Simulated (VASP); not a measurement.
**Vibrations of LaS: a test of the settings**

Aim: test the modes of LaS against the numerical settings. The starting structure is a measured crystal structure from the Crystallography Open Database.

Program: VASP 6.6.1. Level of theory: Kohn-Sham DFT with plane waves and PAW; LDA. Results are calculated unless marked as measured.

## 1. Starting point

The structure is cubic, space group Fm-3m (No. 225). Conventional cell: a = 5.854 Å, b = 5.854 Å, c = 5.854 Å, α = 90.00°, β = 90.00°, γ = 90.00°. Nearest to La lie 6 S at 2.93 Å. S has 6 La at 2.93 Å nearest. Farther neighbours and most contacts between anions are not listed.

Structure file:

```cif
data_structure
_symmetry_space_group_name_H-M 'Fm-3m'
_symmetry_Int_Tables_number 225
_cell_length_a 5.8540
_cell_length_b 5.8540
_cell_length_c 5.8540
_cell_angle_alpha 90.000
_cell_angle_beta 90.000
_cell_angle_gamma 90.000
_cell_volume 200.61
loop_
_atom_site_label
_atom_site_type_symbol
_atom_site_symmetry_multiplicity
_atom_site_Wyckoff_symbol
_atom_site_fract_x
_atom_site_fract_y
_atom_site_fract_z
_atom_site_occupancy
La1 La 4 a 0.00000 0.00000 0.00000 1
S1 S 4 b 0.50000 0.00000 0.00000 1
```

## 2. Reference modes

The cell comes from a relaxation at this level, not shown (47.94 Å³).

Input file INCAR:

```
SYSTEM = LaS
PREC = Accurate
ENCUT = 450
EDIFF = 1E-08
NELM = 100
ISMEAR = 1
SIGMA = 0.15
LREAL = .FALSE.
ALGO = Normal
GGA = CA
NBANDS = 14
LORBIT = 11
LWAVE = .FALSE.
LCHARG = .FALSE.
KPAR = 2
IBRION = 8
ISIF = 2
```

Input file POSCAR:

```
LaS
1.0
    0.0000000000      2.8832253057      2.8832253057
    2.8832253057      0.0000000000      2.8832253057
    2.8832253057      2.8832253057      0.0000000000
La S
1 1
Direct
    0.0000000000      0.0000000000      0.0000000000
    0.5000000000      0.5000000000      0.5000000000
```

Input file KPOINTS:

```
Automatic mesh
0
Gamma
10 10 10
0 0 0
```

Potentials, in the order of the species: La and S (LDA family, release 64).

Run with:

```sh
$ mpirun -np 2 vasp_std
```

What it wrote:

```text
[banner, memory and clock lines left out]
running    2 mpi-ranks, on    1 nodes
 distrk:  each k-point on    1 cores,    2 groups
 distr:  one band on    1 cores,    1 groups

 POSCAR found type information on POSCAR LaS
 POSCAR found :  2 types and       2 ions
 LDA part: xc-table for (Slater(with rela. corr.)+CA(PZ))
 , standard interpolation
 POSCAR, INCAR and KPOINTS ok, starting setup
 FFT: planning ... GRIDC
 FFT: planning ... GRID_SOFT
 FFT: planning ... GRID
 WAVECAR not read
 entering main loop
       N       E                     dE             d eps       ncg     rms          rms(c)
DAV:   1     0.132912649874E+03    0.13291E+03   -0.56437E+03  1324   0.142E+03
DAV:   2     0.164850554665E+01   -0.13126E+03   -0.12501E+03  1684   0.231E+02
DAV:   3    -0.140382280417E+02   -0.15687E+02   -0.14883E+02  2008   0.100E+02
DAV:   4    -0.149593715978E+02   -0.92114E+00   -0.86987E+00  2284   0.219E+01
DAV:   5    -0.150183896720E+02   -0.59018E-01   -0.58335E-01  2004   0.461E+00    0.533E+00
DAV:   6    -0.148379202016E+02    0.18047E+00   -0.50308E-01  2000   0.343E+00    0.363E+00
DAV:   7    -0.148135851785E+02    0.24335E-01   -0.10830E-01  2316   0.226E+00    0.157E+00
DAV:   8    -0.148106390089E+02    0.29462E-02   -0.18812E-02  2244   0.113E+00    0.289E-01
DAV:   9    -0.148100484225E+02    0.59059E-03   -0.39248E-03  2256   0.562E-01    0.923E-02
DAV:  10    -0.148100258497E+02    0.22573E-04   -0.37632E-04  2202   0.143E-01    0.344E-02
DAV:  11    -0.148100252243E+02    0.62544E-06   -0.25873E-05  2148   0.443E-02    0.178E-02
DAV:  12    -0.148100247819E+02    0.44234E-06   -0.44125E-06  2468   0.194E-02    0.448E-03
DAV:  13    -0.148100247603E+02    0.21621E-07   -0.52323E-07  2158   0.504E-03    0.225E-03
DAV:  14    -0.148100247643E+02   -0.40159E-08   -0.29873E-08  1884   0.137E-03
   1 F= -.14810025E+02 E0= -.14810565E+02  d E =0.161955E-02
 Linear response reoptimize wavefunctions to high precision
DAV:   1    -0.148100247641E+02    0.19509E-09   -0.58922E-09  2208   0.814E-04
DAV:   2    -0.148100247641E+02    0.26830E-10   -0.19736E-10  1384   0.129E-04
 Linear response DOF=           2
 Linear response progress:
  Degree of freedom:   1/  2
       N       E                     dE             d eps       ncg     rms          rms(c)
RMM:   1    -0.255848201536E+00   -0.25585E+00   -0.47393E-01  4855   0.245E+01
RMM:   2    -0.247584508190E+00    0.82637E-02   -0.86686E-02  4813   0.302E+00    0.105E-01
RMM:   3    -0.249554774108E+00   -0.19703E-02   -0.30536E-02  6232   0.123E+00    0.681E-02
RMM:   4    -0.250873716537E+00   -0.13189E-02   -0.92814E-03  7032   0.504E-01    0.646E-02
RMM:   5    -0.252106221414E+00   -0.12325E-02   -0.18304E-03  6425   0.280E-01    0.221E-02
RMM:   6    -0.252381446569E+00   -0.27523E-03   -0.92736E-04  7473   0.139E-01    0.161E-02
RMM:   7    -0.252455914338E+00   -0.74468E-04   -0.38472E-04  6921   0.927E-02    0.104E-02
RMM:   8    -0.252659886143E+00   -0.20397E-03   -0.10596E-04  6795   0.645E-02    0.484E-03
RMM:   9    -0.252780442220E+00   -0.12056E-03   -0.63583E-05  7376   0.395E-02    0.319E-03
RMM:  10    -0.252731618506E+00    0.48824E-04   -0.30466E-05  6884   0.261E-02    0.237E-03
RMM:  11    -0.252757585409E+00   -0.25967E-04   -0.15759E-05  7302   0.159E-02    0.522E-04
RMM:  12    -0.252758859834E+00   -0.12744E-05   -0.98551E-06  7065   0.117E-02    0.281E-04
RMM:  13    -0.252750790043E+00    0.80698E-05   -0.88359E-06  7028   0.896E-03    0.110E-03
RMM:  14    -0.252756536301E+00   -0.57463E-05   -0.66404E-06  7080   0.738E-03    0.716E-04
[...]
RMM:  22    -0.252769232423E+00   -0.85364E-07   -0.68477E-07  7259   0.457E-03    0.275E-05
RMM:  23    -0.252769041197E+00    0.19123E-06   -0.56511E-07  7088   0.454E-03    0.588E-05
RMM:  24    -0.252769053765E+00   -0.12568E-07   -0.50679E-07  7191   0.448E-03    0.689E-05
RMM:  25    -0.252769075250E+00   -0.21485E-07   -0.49848E-07  7118   0.446E-03    0.744E-05
RMM:  26    -0.252769016634E+00    0.58616E-07   -0.37214E-07  7196   0.444E-03    0.861E-05
RMM:  27    -0.252769031078E+00   -0.14444E-07   -0.34749E-07  7167   0.443E-03    0.898E-05
RMM:  28    -0.252769023229E+00    0.78492E-08   -0.31433E-07  7164   0.441E-03    0.950E-05
RMM:  29    -0.252769020740E+00    0.24887E-08   -0.26783E-07  7198   0.440E-03    0.983E-05
 first order change of Fermi-energy  -0.18335E-03
 force on displaced ion       1 direction 1 :  -7.281   0.000   0.000
 Linear response progress:
  Degree of freedom:   2/  2
       N       E                     dE             d eps       ncg     rms          rms(c)
RMM:   1    -0.117814275409E+00   -0.11781E+00   -0.88225E-02  7131   0.197E+00
RMM:   2    -0.106029707580E+00    0.11785E-01   -0.84574E-03  5018   0.875E-01    0.104E-01
RMM:   3    -0.106955887770E+00   -0.92618E-03   -0.21546E-03  6236   0.244E-01    0.420E-02
RMM:   4    -0.107612222242E+00   -0.65633E-03   -0.61075E-04  6123   0.137E-01    0.139E-02
RMM:   5    -0.107650051785E+00   -0.37830E-04   -0.17015E-04  7009   0.503E-02    0.143E-02
RMM:   6    -0.107653770460E+00   -0.37187E-05   -0.43736E-05  6783   0.291E-02    0.283E-03
RMM:   7    -0.107678049877E+00   -0.24279E-04   -0.13300E-05  6918   0.156E-02    0.105E-03
RMM:   8    -0.107685346277E+00   -0.72964E-05   -0.34244E-06  7012   0.938E-03    0.725E-04
RMM:   9    -0.107681074641E+00    0.42716E-05   -0.58882E-06  6925   0.607E-03    0.247E-04
RMM:  10    -0.107682373257E+00   -0.12986E-05   -0.63054E-06  7132   0.432E-03    0.149E-04
RMM:  11    -0.107682579823E+00   -0.20657E-06   -0.58807E-06  6903   0.342E-03    0.172E-04
RMM:  12    -0.107682923692E+00   -0.34387E-06   -0.46426E-06  6958   0.291E-03    0.482E-05
RMM:  13    -0.107682961401E+00   -0.37709E-07   -0.24619E-06  6921   0.259E-03    0.559E-05
RMM:  14    -0.107683089373E+00   -0.12797E-06   -0.18608E-06  6838   0.242E-03    0.107E-05
[...]
RMM:  18    -0.107683097085E+00    0.44294E-08   -0.63488E-07  6806   0.216E-03    0.509E-06
RMM:  19    -0.107683092701E+00    0.43838E-08   -0.44882E-07  6963   0.213E-03    0.951E-06
RMM:  20    -0.107683094585E+00   -0.18842E-08   -0.39468E-07  6898   0.212E-03    0.958E-06
RMM:  21    -0.107683103500E+00   -0.89144E-08   -0.31028E-07  7040   0.211E-03    0.640E-06
RMM:  22    -0.107683104307E+00   -0.80757E-09   -0.24493E-07  7093   0.210E-03    0.559E-06
RMM:  23    -0.107683106052E+00   -0.17445E-08   -0.19676E-07  6965   0.209E-03    0.567E-06
RMM:  24    -0.107683102959E+00    0.30923E-08   -0.20033E-07  6974   0.208E-03    0.887E-06
RMM:  25    -0.107683108078E+00   -0.51186E-08   -0.44646E-08  6957   0.208E-03    0.443E-06
 first order change of Fermi-energy  -0.83572E-05
 force on displaced ion       2 direction 1 :  -7.289   0.000   0.000
 Linear response finished
```

The job ended after 5.1 min (2 MPI ranks of AMD EPYC 7R43, shared host; peak memory 0.52 GiB).

Lines that name or quote the potential files are left out of all logs, and their timing lines are given in words.

OUTCAR, selected parts (step 2):

```text
ion  position               nearest neighbor table
   1  0.000  0.000  0.000-   2 2.88   2 2.88   2 2.88   2 2.88   2 2.88   2 2.88
   2  0.500  0.500  0.500-   1 2.88   1 2.88   1 2.88   1 2.88   1 2.88   1 2.88

  LATTYP: Found a face centered cubic cell.
 ALAT       =     5.7664506114

 Subroutine GETGRP returns: Found 48 space group operations
 (whereof 48 operations were pure point group operations)

The static configuration has the point symmetry O_h .

 Found     47 irreducible k-points:

   k-points           NKPTS =     47   k-points in BZ     NKDIM =     47   number of bands    NBANDS=     14

   dimension x,y,z NGX =    28 NGY =   28 NGZ =   28
   dimension x,y,z NGXF=    56 NGYF=   56 NGZF=   56

   ENCUT  =  450.0 eV  33.07 Ry    5.75 a.u.   7.05  7.05  7.05*2*pi/ulx,y,z

   NELECT =      17.0000    total number of electrons

 k-points in reciprocal lattice and weights: Automatic mesh
   0.00000000  0.00000000  0.00000000       0.001
   0.10000000  0.00000000  0.00000000       0.008
   0.20000000  0.00000000  0.00000000       0.008
   0.30000000  0.00000000  0.00000000       0.008
   0.40000000  0.00000000  0.00000000       0.008
   0.50000000  0.00000000  0.00000000       0.004
   0.10000000  0.10000000  0.00000000       0.006
   0.20000000  0.10000000  0.00000000       0.024
   0.30000000  0.10000000  0.00000000       0.024
[...]
-0.30000000  0.40000000  0.20000000       0.024
  -0.30000000  0.50000000  0.20000000       0.012

 average (electrostatic) potential at core
       1 -94.9496       2 -83.6548

  Total        0.0001885      0.0001885      0.0001885      0.0000000      0.0000000     -0.0000000
  in kB        0.0063007      0.0063007      0.0063007      0.0000000      0.0000000     -0.0000000
  external PRESSURE =       0.0063007 kB  Pullay stress =       0.0000000 kB

  energy-cutoff  :      450.00
  volume of cell :       47.94
      direct lattice vectors                 reciprocal lattice vectors
     0.000000000  2.883225306  2.883225306    -0.173416902  0.173416902  0.173416902
     2.883225306  0.000000000  2.883225306     0.173416902 -0.173416902  0.173416902
     2.883225306  2.883225306  0.000000000     0.173416902  0.173416902 -0.173416902

 POSITION                                       TOTAL-FORCE (eV/Angst)
 -----------------------------------------------------------------------------------
      0.00000      0.00000      0.00000         0.000000     -0.000000     -0.000000
      2.88323      2.88323      2.88323        -0.000000      0.000000      0.000000
 -----------------------------------------------------------------------------------
    total drift:                                0.000000      0.000000      0.000000

 Eigenvectors and eigenvalues of the dynamical matrix
 ----------------------------------------------------

   1 f  =    8.268299 THz    51.951254 2PiTHz  275.800762 cm-1    34.194921 meV
             X         Y         Z           dx          dy          dz
      0.000000  0.000000  0.000000     0.000000    0.432892    0.000000
      2.883225  2.883225  2.883225     0.000000   -0.901446    0.000000

   2 f  =    8.268299 THz    51.951254 2PiTHz  275.800762 cm-1    34.194921 meV
             X         Y         Z           dx          dy          dz
      0.000000  0.000000  0.000000    -0.432892    0.000000    0.000000
      2.883225  2.883225  2.883225     0.901446    0.000000    0.000000

   3 f  =    8.268299 THz    51.951254 2PiTHz  275.800762 cm-1    34.194921 meV
             X         Y         Z           dx          dy          dz
      0.000000  0.000000  0.000000     0.000000    0.000000   -0.432892
      2.883225  2.883225  2.883225     0.000000    0.000000    0.901446

   4 f/i=    0.001723 THz     0.010826 2PiTHz    0.057473 cm-1     0.007126 meV
             X         Y         Z           dx          dy          dz
      0.000000  0.000000  0.000000     0.000000   -0.901446    0.000000
      2.883225  2.883225  2.883225     0.000000   -0.432892    0.000000

   5 f/i=    0.001723 THz     0.010826 2PiTHz    0.057473 cm-1     0.007126 meV
             X         Y         Z           dx          dy          dz
      0.000000  0.000000  0.000000     0.901446    0.000000    0.000000
      2.883225  2.883225  2.883225     0.432892    0.000000    0.000000

   6 f/i=    0.001723 THz     0.010826 2PiTHz    0.057473 cm-1     0.007126 meV
             X         Y         Z           dx          dy          dz
      0.000000  0.000000  0.000000     0.000000    0.000000    0.901446
      2.883225  2.883225  2.883225     0.000000    0.000000    0.432892

 ELASTIC MODULI CONTR FROM IONIC RELAXATION (kBar)
 Direction    XX          YY          ZZ          XY          YZ          ZX
 --------------------------------------------------------------------------------
 XX           0.0000      0.0000      0.0000      0.0000      0.0000      0.0000
 YY           0.0000      0.0000      0.0000      0.0000      0.0000      0.0000
 ZZ           0.0000      0.0000      0.0000      0.0000      0.0000      0.0000
 XY           0.0000      0.0000      0.0000      0.0000      0.0000      0.0000
 YZ           0.0000      0.0000      0.0000      0.0000      0.0000      0.0000
 ZX           0.0000      0.0000      0.0000      0.0000      0.0000      0.0000
 --------------------------------------------------------------------------------
```

This run has no spin polarisation. Its electron count is odd, so without a moment it is a metal by construction. Energies printed during the response cycles are not total energies of the cell.

Reference: the zone-centre mode is T1u 275.8 cm⁻¹.

## 3. Modes with a 6×6×6 mesh

Against step 2 the input has a 6×6×6 mesh.

INCAR is that of step 2.

POSCAR is that of step 2.

Input file KPOINTS:

```
Automatic mesh
0
Gamma
6 6 6
0 0 0
```

Run with:

```sh
$ mpirun -np 2 vasp_std
```

What it wrote:

```text
[... set-up lines as in an earlier step ...]
 entering main loop
       N       E                     dE             d eps       ncg     rms          rms(c)
DAV:   1     0.139182118983E+03    0.13918E+03   -0.55487E+03   448   0.145E+03
DAV:   2    -0.436392620817E+00   -0.13962E+03   -0.13380E+03   592   0.234E+02
DAV:   3    -0.142523502529E+02   -0.13816E+02   -0.13344E+02   696   0.996E+01
DAV:   4    -0.150227417812E+02   -0.77039E+00   -0.76807E+00   800   0.220E+01
[...]
DAV:  12    -0.148395209579E+02    0.36464E-06   -0.44133E-06   850   0.182E-02    0.483E-03
DAV:  13    -0.148395209031E+02    0.54783E-07   -0.73759E-07   744   0.658E-03    0.200E-03
DAV:  14    -0.148395209077E+02   -0.46248E-08   -0.35159E-08   696   0.133E-03
   1 F= -.14839521E+02 E0= -.14838567E+02  d E =-.286222E-02
 Linear response reoptimize wavefunctions to high precision
DAV:   1    -0.148395209079E+02   -0.12324E-09   -0.46160E-09   716   0.578E-04
DAV:   2    -0.148395209079E+02   -0.66393E-10   -0.18877E-10   470   0.125E-04
 Linear response DOF=           2
 Linear response progress:
[...]
RMM:  55    -0.252806330157E+00    0.23388E-08    0.95863E-07  2154   0.333E-03    0.290E-07
RMM:  56    -0.252806331295E+00   -0.11375E-08    0.92528E-07  2153   0.333E-03    0.331E-07
RMM:  57    -0.252806333087E+00   -0.17927E-08    0.95563E-07  2156   0.333E-03    0.319E-07
 first order change of Fermi-energy  -0.19356E-03
 force on displaced ion       1 direction 1 :  -7.278   0.000   0.000
 Linear response progress:
  Degree of freedom:   2/  2
       N       E                     dE             d eps       ncg     rms          rms(c)
RMM:   1    -0.117881486817E+00   -0.11788E+00   -0.88765E-02  2059   0.197E+00
RMM:   2    -0.105974853739E+00    0.11907E-01   -0.76831E-03  1488   0.874E-01    0.105E-01
RMM:   3    -0.106982769072E+00   -0.10079E-02   -0.20984E-03  1806   0.245E-01    0.416E-02
RMM:   4    -0.107629312816E+00   -0.64654E-03   -0.58517E-04  1776   0.137E-01    0.140E-02
[...]
RMM:  22    -0.107699188212E+00    0.28673E-08   -0.15976E-06  1934   0.237E-03    0.106E-05
RMM:  23    -0.107699189710E+00   -0.14977E-08   -0.76471E-07  1943   0.236E-03    0.119E-05
RMM:  24    -0.107699188763E+00    0.94694E-09   -0.99720E-08  1933   0.235E-03    0.123E-05
 first order change of Fermi-energy   0.39265E-04
 force on displaced ion       2 direction 1 :  -7.285   0.000   0.000
 Linear response finished
```

Run time: 2.1 min. Hardware: 2 MPI ranks; peak memory 0.33 GiB; 4.2 min of CPU time.

From OUTCAR (step 3):

```text
  Total       -0.0272695     -0.0272695     -0.0272695     -0.0000000     -0.0000000      0.0000000
  in kB       -0.9114260     -0.9114260     -0.9114260     -0.0000000     -0.0000000      0.0000000
  external PRESSURE =      -0.9114260 kB  Pullay stress =       0.0000000 kB

 POSITION                                       TOTAL-FORCE (eV/Angst)
 -----------------------------------------------------------------------------------
      0.00000      0.00000      0.00000         0.000000      0.000000     -0.000000
      2.88323      2.88323      2.88323        -0.000000     -0.000000      0.000000
 -----------------------------------------------------------------------------------
    total drift:                                0.000000      0.000000      0.000000

[... 1 part as in an earlier step ...]

[... 1 further part left out ...]
```

With a 6×6×6 mesh the mode is T1u 275.7 cm⁻¹, -0.1 cm⁻¹ from the reference.

## 4. Modes with a cutoff of 260 eV

Against step 2 the input has ENCUT = 260.

Edit INCAR of step 3 so:

```diff
@@ -2,3 +2,3 @@
 PREC = Accurate
-ENCUT = 450
+ENCUT = 260
 EDIFF = 1E-08
```

POSCAR is that of step 3.

Input file KPOINTS:

```
Automatic mesh
0
Gamma
10 10 10
0 0 0
```

Run with:

```sh
$ mpirun -np 2 vasp_std
```

What it wrote:

```text
[... set-up lines as in an earlier step ...]
 entering main loop
       N       E                     dE             d eps       ncg     rms          rms(c)
DAV:   1     0.109793416079E+03    0.10979E+03   -0.40134E+03  1348   0.899E+02
DAV:   2    -0.222305976372E+01   -0.11202E+03   -0.10699E+03  1642   0.207E+02
DAV:   3    -0.144245085407E+02   -0.12201E+02   -0.11608E+02  2006   0.825E+01
DAV:   4    -0.149729112790E+02   -0.54840E+00   -0.46931E+00  2216   0.158E+01
[...]
DAV:  12    -0.148041570747E+02    0.50611E-06   -0.37835E-06  2490   0.175E-02    0.575E-03
DAV:  13    -0.148041570268E+02    0.47947E-07   -0.68080E-07  2142   0.478E-03    0.272E-03
DAV:  14    -0.148041570355E+02   -0.86691E-08   -0.52967E-08  2102   0.184E-03
   1 F= -.14804157E+02 E0= -.14804699E+02  d E =0.162693E-02
 Linear response reoptimize wavefunctions to high precision
DAV:   1    -0.148041570365E+02   -0.10625E-08   -0.38069E-09  1966   0.569E-04
DAV:   2    -0.148041570365E+02   -0.17053E-10   -0.20431E-10  1444   0.140E-04
 Linear response DOF=           2
 Linear response progress:
[...]
RMM:  24    -0.251938361152E+00   -0.12077E-06   -0.14891E-06  7263   0.302E-03    0.465E-04
RMM:  25    -0.251937992594E+00    0.36856E-06   -0.12012E-06  7072   0.291E-03    0.531E-04
RMM:  26    -0.251938180432E+00   -0.18784E-06   -0.10146E-06  7162   0.282E-03    0.520E-04
 first order change of Fermi-energy  -0.17389E-03
 force on displaced ion       1 direction 1 :  -7.373   0.000   0.000
 Linear response progress:
  Degree of freedom:   2/  2
       N       E                     dE             d eps       ncg     rms          rms(c)
RMM:   1    -0.116597709408E+00   -0.11660E+00   -0.74449E-02  7116   0.191E+00
RMM:   2    -0.106111549321E+00    0.10486E-01   -0.18968E-02  5069   0.972E-01    0.126E-01
RMM:   3    -0.106926957758E+00   -0.81541E-03   -0.27303E-03  6200   0.262E-01    0.396E-02
RMM:   4    -0.107445185956E+00   -0.51823E-03   -0.76228E-04  6299   0.123E-01    0.195E-02
[...]
RMM:  17    -0.107682615111E+00   -0.33712E-07   -0.90840E-08  7022   0.126E-03    0.381E-05
RMM:  18    -0.107682628609E+00   -0.13498E-07   -0.91237E-08  7044   0.123E-03    0.325E-05
RMM:  19    -0.107682635662E+00   -0.70532E-08   -0.65563E-08  7127   0.121E-03    0.313E-05
 first order change of Fermi-energy  -0.11580E-04
 force on displaced ion       2 direction 1 :  -7.364   0.000   0.000
 Linear response finished
```

Run time: 2.1 min. Hardware: 2 MPI ranks; peak memory 0.32 GiB.

Parts of OUTCAR (step 4):

```text
  Total       -0.2072367     -0.2072367     -0.2072367     -0.0000000     -0.0000000      0.0000000
  in kB       -6.9264637     -6.9264637     -6.9264637     -0.0000000     -0.0000000      0.0000000
  external PRESSURE =      -6.9264637 kB  Pullay stress =       0.0000000 kB

 POSITION                                       TOTAL-FORCE (eV/Angst)
 -----------------------------------------------------------------------------------
      0.00000      0.00000      0.00000         0.000000     -0.000000      0.000000
      2.88323      2.88323      2.88323        -0.000000      0.000000     -0.000000
 -----------------------------------------------------------------------------------
    total drift:                                0.000000     -0.000000     -0.000000

[... 1 part as in an earlier step ...]

[... 1 further part left out ...]
```

With a cutoff of 260 eV the mode is T1u 277.3 cm⁻¹, +1.5 cm⁻¹ from the reference.

[end of part 1 of 2]

[Lines on the potential files, build, host, timing and source positions are cut from VASP's logs without a mark.]

[Logs are printed without paths, hosts, clocks, repeated set-up lines and the standing remarks that a program may print on its own settings, such as how far it seeks lower states.]

[Hosts, paths, dates, database ids (printed as entryN), source tags and the programs' standing remarks are cut or masked in the printed files.]
